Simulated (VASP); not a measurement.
# YbAg (Pm-3m) in VASP: single point with r2SCAN

Aim: the single point of YbAg with r2SCAN.

All numbers are computed with VASP 6.6.1; they aren't measurements. Logs are shortened: lines on timing, memory, paths and dates and some standing lists are left out, and cuts for length are marked.

**1. The cell of the first run**

It takes space group Pm-3m (No. 221, cubic). Conventional cell: a = 3.679 Å, b = 3.679 Å, c = 3.679 Å, α = 90.00°, β = 90.00°, γ = 90.00°. Yb (site symmetry m-3m) has 8 Ag at 3.19 Å and 6 Yb at 3.68 Å within 4.2 Å. Within 4.2 Å of Ag (site symmetry m-3m) lie 8 Yb at 3.19 Å and 6 Ag at 3.68 Å.

**2. Single point, r2SCAN**

POSCAR reads:

```
YbAg
1.0
    7.3574000000      0.0000000000      0.0000000000
    0.0000000000      7.3574000000      0.0000000000
    0.0000000000      0.0000000000      7.3574000000
Yb Ag
8 8
Direct
    0.2500000000      0.2500000000      0.2500000000
    0.2500000000      0.2500000000      0.7500000000
    0.2500000000      0.7500000000      0.2500000000
    0.2500000000      0.7500000000      0.7500000000
    0.7500000000      0.2500000000      0.2500000000
    0.7500000000      0.2500000000      0.7500000000
    0.7500000000      0.7500000000      0.2500000000
    0.7500000000      0.7500000000      0.7500000000
    0.0000000000      0.0000000000      0.0000000000
    0.0000000000      0.0000000000      0.5000000000
    0.0000000000      0.5000000000      0.0000000000
    0.0000000000      0.5000000000      0.5000000000
    0.5000000000      0.0000000000      0.0000000000
    0.5000000000      0.0000000000      0.5000000000
    0.5000000000      0.5000000000      0.0000000000
    0.5000000000      0.5000000000      0.5000000000
```

INCAR.step1 reads:

```
SYSTEM = YbAg
PREC = Accurate
ENCUT = 800
ISMEAR = -1
SIGMA = 0.05
LREAL = .FALSE.
LASPH = .TRUE.
NELM = 200
NBANDS = 154
GGA = PE
ALGO = Normal
EDIFF = 1E-5
LWAVE = .TRUE.
LCHARG = .FALSE.
GGA_COMPAT = .FALSE.
LMAXMIX = 6
```

INCAR.step2 reads:

```
SYSTEM = YbAg
PREC = Accurate
ENCUT = 800
EDIFF = 1E-6
ISMEAR = -1
SIGMA = 0.05
LREAL = .FALSE.
LASPH = .TRUE.
NELM = 200
ALGO = Normal
ISIF = 2
LWAVE = .FALSE.
LCHARG = .FALSE.
METAGGA = R2SCAN
LMIXTAU = .TRUE.
NBANDS = 154
ISTART = 1
GGA_COMPAT = .FALSE.
LMAXMIX = 6
```

KPOINTS reads:

```
Automatic mesh
0
G
  2 2 2
  0 0 0
```

Potentials or basis: VASP PAW PBE potentials, release 64 (Yb, Ag).

The run is started by

```console
$ cat potpaw_PBE.64/Yb/POTCAR potpaw_PBE.64/Ag/POTCAR > POTCAR
$ cp INCAR.step1 INCAR
$ mpirun -np 1 vasp_std > vasp.out
$ cp INCAR.step2 INCAR
$ mpirun -np 1 vasp_std > vasp.out
```

OUTCAR:

```text
SYSTEM = YbAg
   PREC = Accurate
   ENCUT = 800
   EDIFF = 1E-6
   ISMEAR = -1
   LREAL = .FALSE.
   LASPH = .TRUE.
   NELM = 200
   ISIF = 2
   METAGGA = R2SCAN
   ISTART = 1

 ion  position               nearest neighbor table
   1  0.250  0.250  0.250-   9 3.19  10 3.19  11 3.19  12 3.19  13 3.19  14 3.19  15 3.19  16 3.19
                             5 3.68   2 3.68   3 3.68   2 3.68   3 3.68   5 3.68
   2  0.250  0.250  0.750-   9 3.19  10 3.19  11 3.19  12 3.19  13 3.19  14 3.19  15 3.19  16 3.19
                             6 3.68   1 3.68   4 3.68   1 3.68   4 3.68   6 3.68
   3  0.250  0.750  0.250-   9 3.19  10 3.19  11 3.19  12 3.19  13 3.19  14 3.19  15 3.19  16 3.19
                             7 3.68   1 3.68   4 3.68   4 3.68   1 3.68   7 3.68
   4  0.250  0.750  0.750-   9 3.19  10 3.19  11 3.19  12 3.19  13 3.19  14 3.19  15 3.19  16 3.19
                             8 3.68   2 3.68   3 3.68   3 3.68   2 3.68   8 3.68
   5  0.750  0.250  0.250-   9 3.19  10 3.19  11 3.19  12 3.19  13 3.19  14 3.19  15 3.19  16 3.19
                             7 3.68   1 3.68   6 3.68   6 3.68   7 3.68   1 3.68
   6  0.750  0.250  0.750-   9 3.19  10 3.19  11 3.19  12 3.19  13 3.19  14 3.19  15 3.19  16 3.19
                             8 3.68   2 3.68   5 3.68   5 3.68   8 3.68   2 3.68
   7  0.750  0.750  0.250-   9 3.19  10 3.19  11 3.19  12 3.19  13 3.19  14 3.19  15 3.19  16 3.19
                             8 3.68   3 3.68   5 3.68   8 3.68   5 3.68   3 3.68
   8  0.750  0.750  0.750-   9 3.19  10 3.19  11 3.19  12 3.19  13 3.19  14 3.19  15 3.19  16 3.19
                             7 3.68   4 3.68   6 3.68   7 3.68   6 3.68   4 3.68
   9  0.000  0.000  0.000-   1 3.19   2 3.19   3 3.19   4 3.19   5 3.19   6 3.19   7 3.19   8 3.19

  10  0.000  0.000  0.500-   1 3.19   2 3.19   3 3.19   4 3.19   5 3.19   6 3.19   7 3.19   8 3.19

  11  0.000  0.500  0.000-   1 3.19   2 3.19   3 3.19   4 3.19   5 3.19   6 3.19   7 3.19   8 3.19

  12  0.000  0.500  0.500-   1 3.19   2 3.19   3 3.19   4 3.19   5 3.19   6 3.19   7 3.19   8 3.19

  13  0.500  0.000  0.000-   1 3.19   2 3.19   3 3.19   4 3.19   5 3.19   6 3.19   7 3.19   8 3.19

  14  0.500  0.000  0.500-   1 3.19   2 3.19   3 3.19   4 3.19   5 3.19   6 3.19   7 3.19   8 3.19

  15  0.500  0.500  0.000-   1 3.19   2 3.19   3 3.19   4 3.19   5 3.19   6 3.19   7 3.19   8 3.19

  16  0.500  0.500  0.500-   1 3.19   2 3.19   3 3.19   4 3.19   5 3.19   6 3.19   7 3.19   8 3.19

  LATTYP: Found a simple cubic cell.
 ALAT       =     7.3574000000

  Lattice vectors:

 A1 = (   7.3574000000,   0.0000000000,   0.0000000000)
 A2 = (   0.0000000000,   7.3574000000,   0.0000000000)
 A3 = (   0.0000000000,   0.0000000000,   7.3574000000)

Analysis of symmetry for initial positions (statically):
=====================================================================
 Subroutine PRICEL returns following result:

  LATTYP: Found a simple cubic cell.
 ALAT       =     3.6787000000

  Lattice vectors:

 A1 = (   3.6787000000,   0.0000000000,   0.0000000000)
 A2 = (   0.0000000000,   3.6787000000,   0.0000000000)
 A3 = (   0.0000000000,   0.0000000000,   3.6787000000)

   8 primitive cells build up your supercell.

 Routine SETGRP: Setting up the symmetry group for a
 simple cubic supercell.

 Subroutine GETGRP returns: Found 48 space group operations
 (whereof 48 operations were pure point group operations)
 out of a pool of 48 trial point group operations.

The static configuration has the point symmetry O_h .

Analysis of symmetry for dynamics (positions and initial velocities):
=====================================================================
 Subroutine PRICEL returns following result:

  LATTYP: Found a simple cubic cell.
 ALAT       =     3.6787000000

  Lattice vectors:

 A1 = (   3.6787000000,   0.0000000000,   0.0000000000)
 A2 = (   0.0000000000,   3.6787000000,   0.0000000000)
 A3 = (   0.0000000000,   0.0000000000,   3.6787000000)

   8 primitive cells build up your supercell.

 Routine SETGRP: Setting up the symmetry group for a
 simple cubic supercell.

 Subroutine GETGRP returns: Found 48 space group operations
 (whereof 48 operations were pure point group operations)
 out of a pool of 48 trial point group operations.

The dynamic configuration has the point symmetry O_h .

 Subroutine INISYM returns: Found 48 space group operations
 (whereof 48 operations are pure point group operations),
 and found     8 'primitive' translations

----------------------------------------------------------------------------------------

                                     Primitive cell

  volume of cell :      49.7832

  direct lattice vectors                    reciprocal lattice vectors
     3.678700000  0.000000000  0.000000000     0.271835159  0.000000000  0.000000000
     0.000000000  3.678700000  0.000000000     0.000000000  0.271835159  0.000000000
     0.000000000  0.000000000  3.678700000     0.000000000  0.000000000  0.271835159

  length of vectors
     3.678700000  3.678700000  3.678700000     0.271835159  0.271835159  0.271835159

  position of ions in fractional coordinates (direct lattice)
     0.500000000  0.500000000  0.500000000
     0.000000000  0.000000000  0.000000000

  ion indices of the primitive-cell ions
   primitive index   ion index
                 1           1
                 2           9

----------------------------------------------------------------------------------------

 KPOINTS: Automatic mesh

Automatic generation of k-mesh.
 Grid dimensions read from file:
 generate k-points for:    2    2    2

 Generating k-lattice:

  Cartesian coordinates                     Fractional coordinates (reciprocal lattice)
     0.067958790  0.000000000  0.000000000     0.500000000  0.000000000  0.000000000
     0.000000000  0.067958790  0.000000000     0.000000000  0.500000000  0.000000000
     0.000000000  0.000000000  0.067958790     0.000000000  0.000000000  0.500000000

  Length of vectors
     0.067958790  0.067958790  0.067958790

  Shift w.r.t. Gamma in fractional coordinates (k-lattice)
     0.000000000  0.000000000  0.000000000

 Subroutine IBZKPT returns following result:
 ===========================================

 Found      4 irreducible k-points:

 Following reciprocal coordinates:
            Coordinates               Weight
  0.000000  0.000000  0.000000      1.000000
  0.500000  0.000000  0.000000      3.000000
  0.500000  0.500000  0.000000      3.000000
  0.500000  0.500000  0.500000      1.000000
   k-points           NKPTS =      4   k-points in BZ     NKDIM =      4   number of bands    NBANDS=    154
   number of dos      NEDOS =    301   number of ions     NIONS =     16
   total plane-waves  NPLWV = 343000
   dimension x,y,z NGX =    70 NGY =   70 NGZ =   70
   dimension x,y,z NGXF=   140 NGYF=  140 NGZF=  140
   ions per type =               8   8
   NGX,Y,Z   is equivalent  to a cutoff of  15.82, 15.82, 15.82 a.u.
   NGXF,Y,Z  is equivalent  to a cutoff of  31.63, 31.63, 31.63 a.u.
 SYSTEM =  YbAg
   PREC   = accura    normal or accurate (medium, high low for compatibility)
   ISTART =      1    job   : 0-new  1-cont  2-samecut
   ICHARG =      0    charge: 1-file 2-atom 10-const
   ISPIN  =      1    spin polarized calculation?
   LNONCOLLINEAR =      F non collinear calculations
   LSORBIT =      F    spin-orbit coupling
   LASPH  =      T    aspherical Exc in radial PAW
   ENCUT  =  800.0 eV  58.80 Ry    7.67 a.u.  16.97 16.97 16.97*2*pi/ulx,y,z
   NELM   =    200;   NELMIN=  2; NELMDL=  0     # of ELM steps
   EDIFF  = 0.1E-05   stopping-criterion for ELM
   LREAL  =      F    real-space projection
   EDIFFG = 0.1E-04   stopping-criterion for IOM
   NSW    =      0    number of steps for IOM
   IBRION =     -1    ionic relax: 0-MD 1-quasi-New 2-CG
   NFREE  =      0    steps in history (QN), initial steepest desc. (CG)
   ISIF   =      2    stress and relaxation
   ISYM   =      2    0-nonsym 1-usesym 2-fastsym
   POTIM  = 0.5000    time-step for ionic-motion
   TEBEG  =    0.0;   TEEND  =   0.0 temperature during run
   PSTRESS=    0.0 pullay stress
   NELECT =     280.0000    total number of electrons
   NUPDOWN=      -1.0000    fix difference up-down
   EMIN   =  10.00;   EMAX   =-10.00  energy-range for DOS
   EFERMI =   0.00;   METHOD = LEGACY
   ISMEAR =    -1;   SIGMA  =   0.05  broadening in eV -4-tet -1-fermi 0-gaus
   EFERMI_NEDOS =   21; number of points for ismear=-14 and -15
   IALGO  =     38    algorithm
   IMIX   =      4    mixing-type and parameters
     AMIX     =   0.40;   BMIX     =  1.00
     AMIX_MAG =   1.60;   BMIX_MAG =  1.00
  volume/ion in A,a.u.               =      24.89       167.98
  Fermi-wavevector in a.u.,A,eV,Ry     =   1.455693  2.750861 28.831320  2.119042
  Thomas-Fermi vector in A             =   2.572698
   LORBIT       =      0    0 simple, 1 ext, 2 COOP (PROOUT), +10 PAW based schemes
   METAGGA = R2SCAN    functional components
   LHFCALC =     F    Hartree Fock is set to
   AEXX    =    0.0000 exact exchange contribution
   IVDW    =     0    specifies the selected vdW correction
   LEPSILON=     F    determine dielectric tensor
   LRPA    =     F    only Hartree local field effects (RPA)
 non-spin polarized calculation
  energy-cutoff  :      800.00
  volume of cell :      398.27
 maximum number of plane-waves:     20480
 NGX is ok and might be reduce to    70
   NGX = 33   NGY = 33   NGZ = 33

 number of electron     279.9999993 magnetization

 Free energy of the ion-electron system (eV)
  ---------------------------------------------------
  ext. energy  EPLUGINS =         0.00000000
  ---------------------------------------------------
  free energy    TOTEN  =      -462.01473186 eV

  energy without entropy =     -461.80776423  energy(sigma->0) =     -461.91124804

 E-fermi :   4.1422     XC(G=0): -11.4352

 val. band max:        3.9476840651   @ k =   0.5000   0.5000   0.0000
 cond. band min:       4.1700161562   @ k =   0.5000   0.0000   0.0000
 fundamental gap:      0.2223320911
 Fermi energy:         4.1421547439

 k-point     1 :       0.0000    0.0000    0.0000
  band No.  band energies     occupation
      1     -49.1476      2.00000
      2     -49.1412      2.00000
      3     -49.1412      2.00000
      4     -49.1412      2.00000
      5     -49.1351      2.00000
      6     -49.1351      2.00000
[... 144 lines left out ...]
    151       5.8967      0.00000
    152       5.8967      0.00000

 k-point     2 :       0.5000    0.0000    0.0000
  band No.  band energies     occupation
      1     -49.1444      2.00000
      2     -49.1444      2.00000
      3     -49.1382      2.00000
      4     -49.1382      2.00000
      5     -49.1382      2.00000
      6     -49.1382      2.00000
[... 144 lines left out ...]
    151       6.0075      0.00000
    152       6.0075      0.00000

 k-point     3 :       0.5000    0.5000    0.0000
  band No.  band energies     occupation
      1     -49.1413      2.00000
      2     -49.1413      2.00000
      3     -49.1413      2.00000
      4     -49.1413      2.00000
      5     -49.1351      2.00000
      6     -49.1351      2.00000
[... 144 lines left out ...]
    151       5.3408      0.00000
    152       5.3408      0.00000

 k-point     4 :       0.5000    0.5000    0.5000
  band No.  band energies     occupation
      1     -49.1382      2.00000
      2     -49.1382      2.00000
      3     -49.1382      2.00000
      4     -49.1382      2.00000
      5     -49.1382      2.00000
      6     -49.1382      2.00000
[... 144 lines left out ...]
    151       5.3561      0.00000
    152       5.3561      0.00000
 [bands above 152 left out]

------------------------ aborting loop because EDIFF is reached ----------------------------------------

  FORCE on cell =-STRESS in cart. coord.  units (eV):
  Direction    XX          YY          ZZ          XY          YZ          ZX
  --------------------------------------------------------------------------------------
  -------------------------------------------------------------------------------------
  Total       -8.9713006     -8.9713006     -8.9713006      0.0000000      0.0000000      0.0000000
  in kB      -36.0904989    -36.0904989    -36.0904989      0.0000000      0.0000000      0.0000000
  external PRESSURE =     -36.0904989 kB  Pullay stress =       0.0000000 kB

 VOLUME and BASIS-vectors are now :
 -----------------------------------------------------------------------------
  energy-cutoff  :      800.00
  volume of cell :      398.27
      direct lattice vectors                 reciprocal lattice vectors
     7.357400000  0.000000000  0.000000000     0.135917580  0.000000000  0.000000000
     0.000000000  7.357400000  0.000000000     0.000000000  0.135917580  0.000000000
     0.000000000  0.000000000  7.357400000     0.000000000  0.000000000  0.135917580

 POSITION                                       TOTAL-FORCE (eV/Angst)
 -----------------------------------------------------------------------------------
      1.83935      1.83935      1.83935         0.000000      0.000000      0.000000
      1.83935      1.83935      5.51805         0.000000      0.000000      0.000000
      1.83935      5.51805      1.83935         0.000000     -0.000000      0.000000
      1.83935      5.51805      5.51805        -0.000000     -0.000000     -0.000000
      5.51805      1.83935      1.83935        -0.000000      0.000000     -0.000000
      5.51805      1.83935      5.51805         0.000000      0.000000     -0.000000
[... 8 lines left out ...]
      3.67870      3.67870      0.00000        -0.000000     -0.000000      0.000000
      3.67870      3.67870      3.67870        -0.000000      0.000000      0.000000
 -----------------------------------------------------------------------------------
    total drift:                                0.000000     -0.000000     -0.000000

  FREE ENERGIE OF THE ION-ELECTRON SYSTEM (eV)
  ---------------------------------------------------
  free  energy   TOTEN  =      -462.0147318552 eV

  energy  without entropy=     -461.8077642324  energy(sigma->0) =     -461.91124804
```

Run time: 2.3 h. Hardware: 1 thread of Intel Xeon 6975P-C (Granite Rapids), shared host; peak memory 1 GiB.

Results:

| Item | Value |
| --- | --- |
| Free energy | -462.0147 eV |
| Pressure | -3.6 GPa |
| Band gap on the k mesh | zero (bands 140 and 141 overlap by 1.45 eV) |

Levels at points of the mesh, in eV from the Fermi level:
```tsv
k point	band 137	band 138	band 139	band 140	band 141	band 142	band 143	band 144
(0.00, 0.00, 0.00)	-0.25	-0.25	-0.24	-0.24	-0.24	0.53	0.53	0.53
(0.50, 0.00, 0.00)	-0.24	-0.24	-0.24	-0.24	0.03	0.03	0.03	0.03
(0.50, 0.50, 0.00)	-0.19	-0.19	-0.19	-0.19	0.85	0.85	0.85	0.85
(0.50, 0.50, 0.50)	1.21	1.21	1.21	1.21	1.21	1.21	1.21	1.21
```

Caveat: the k points lie up to 0.43 Å⁻¹ apart, too coarse for converged energies and pressures of a metal; the PAW data sets were made with another functional, which shifts forces and pressure a little; spin-orbit coupling is left out, which moves the levels of the heavy elements. Spin polarisation is off, so any magnetic state and its effect on volume and gap are missing.

The gap in the log of VASP goes by the Fermi energy; the results here count the filled bands.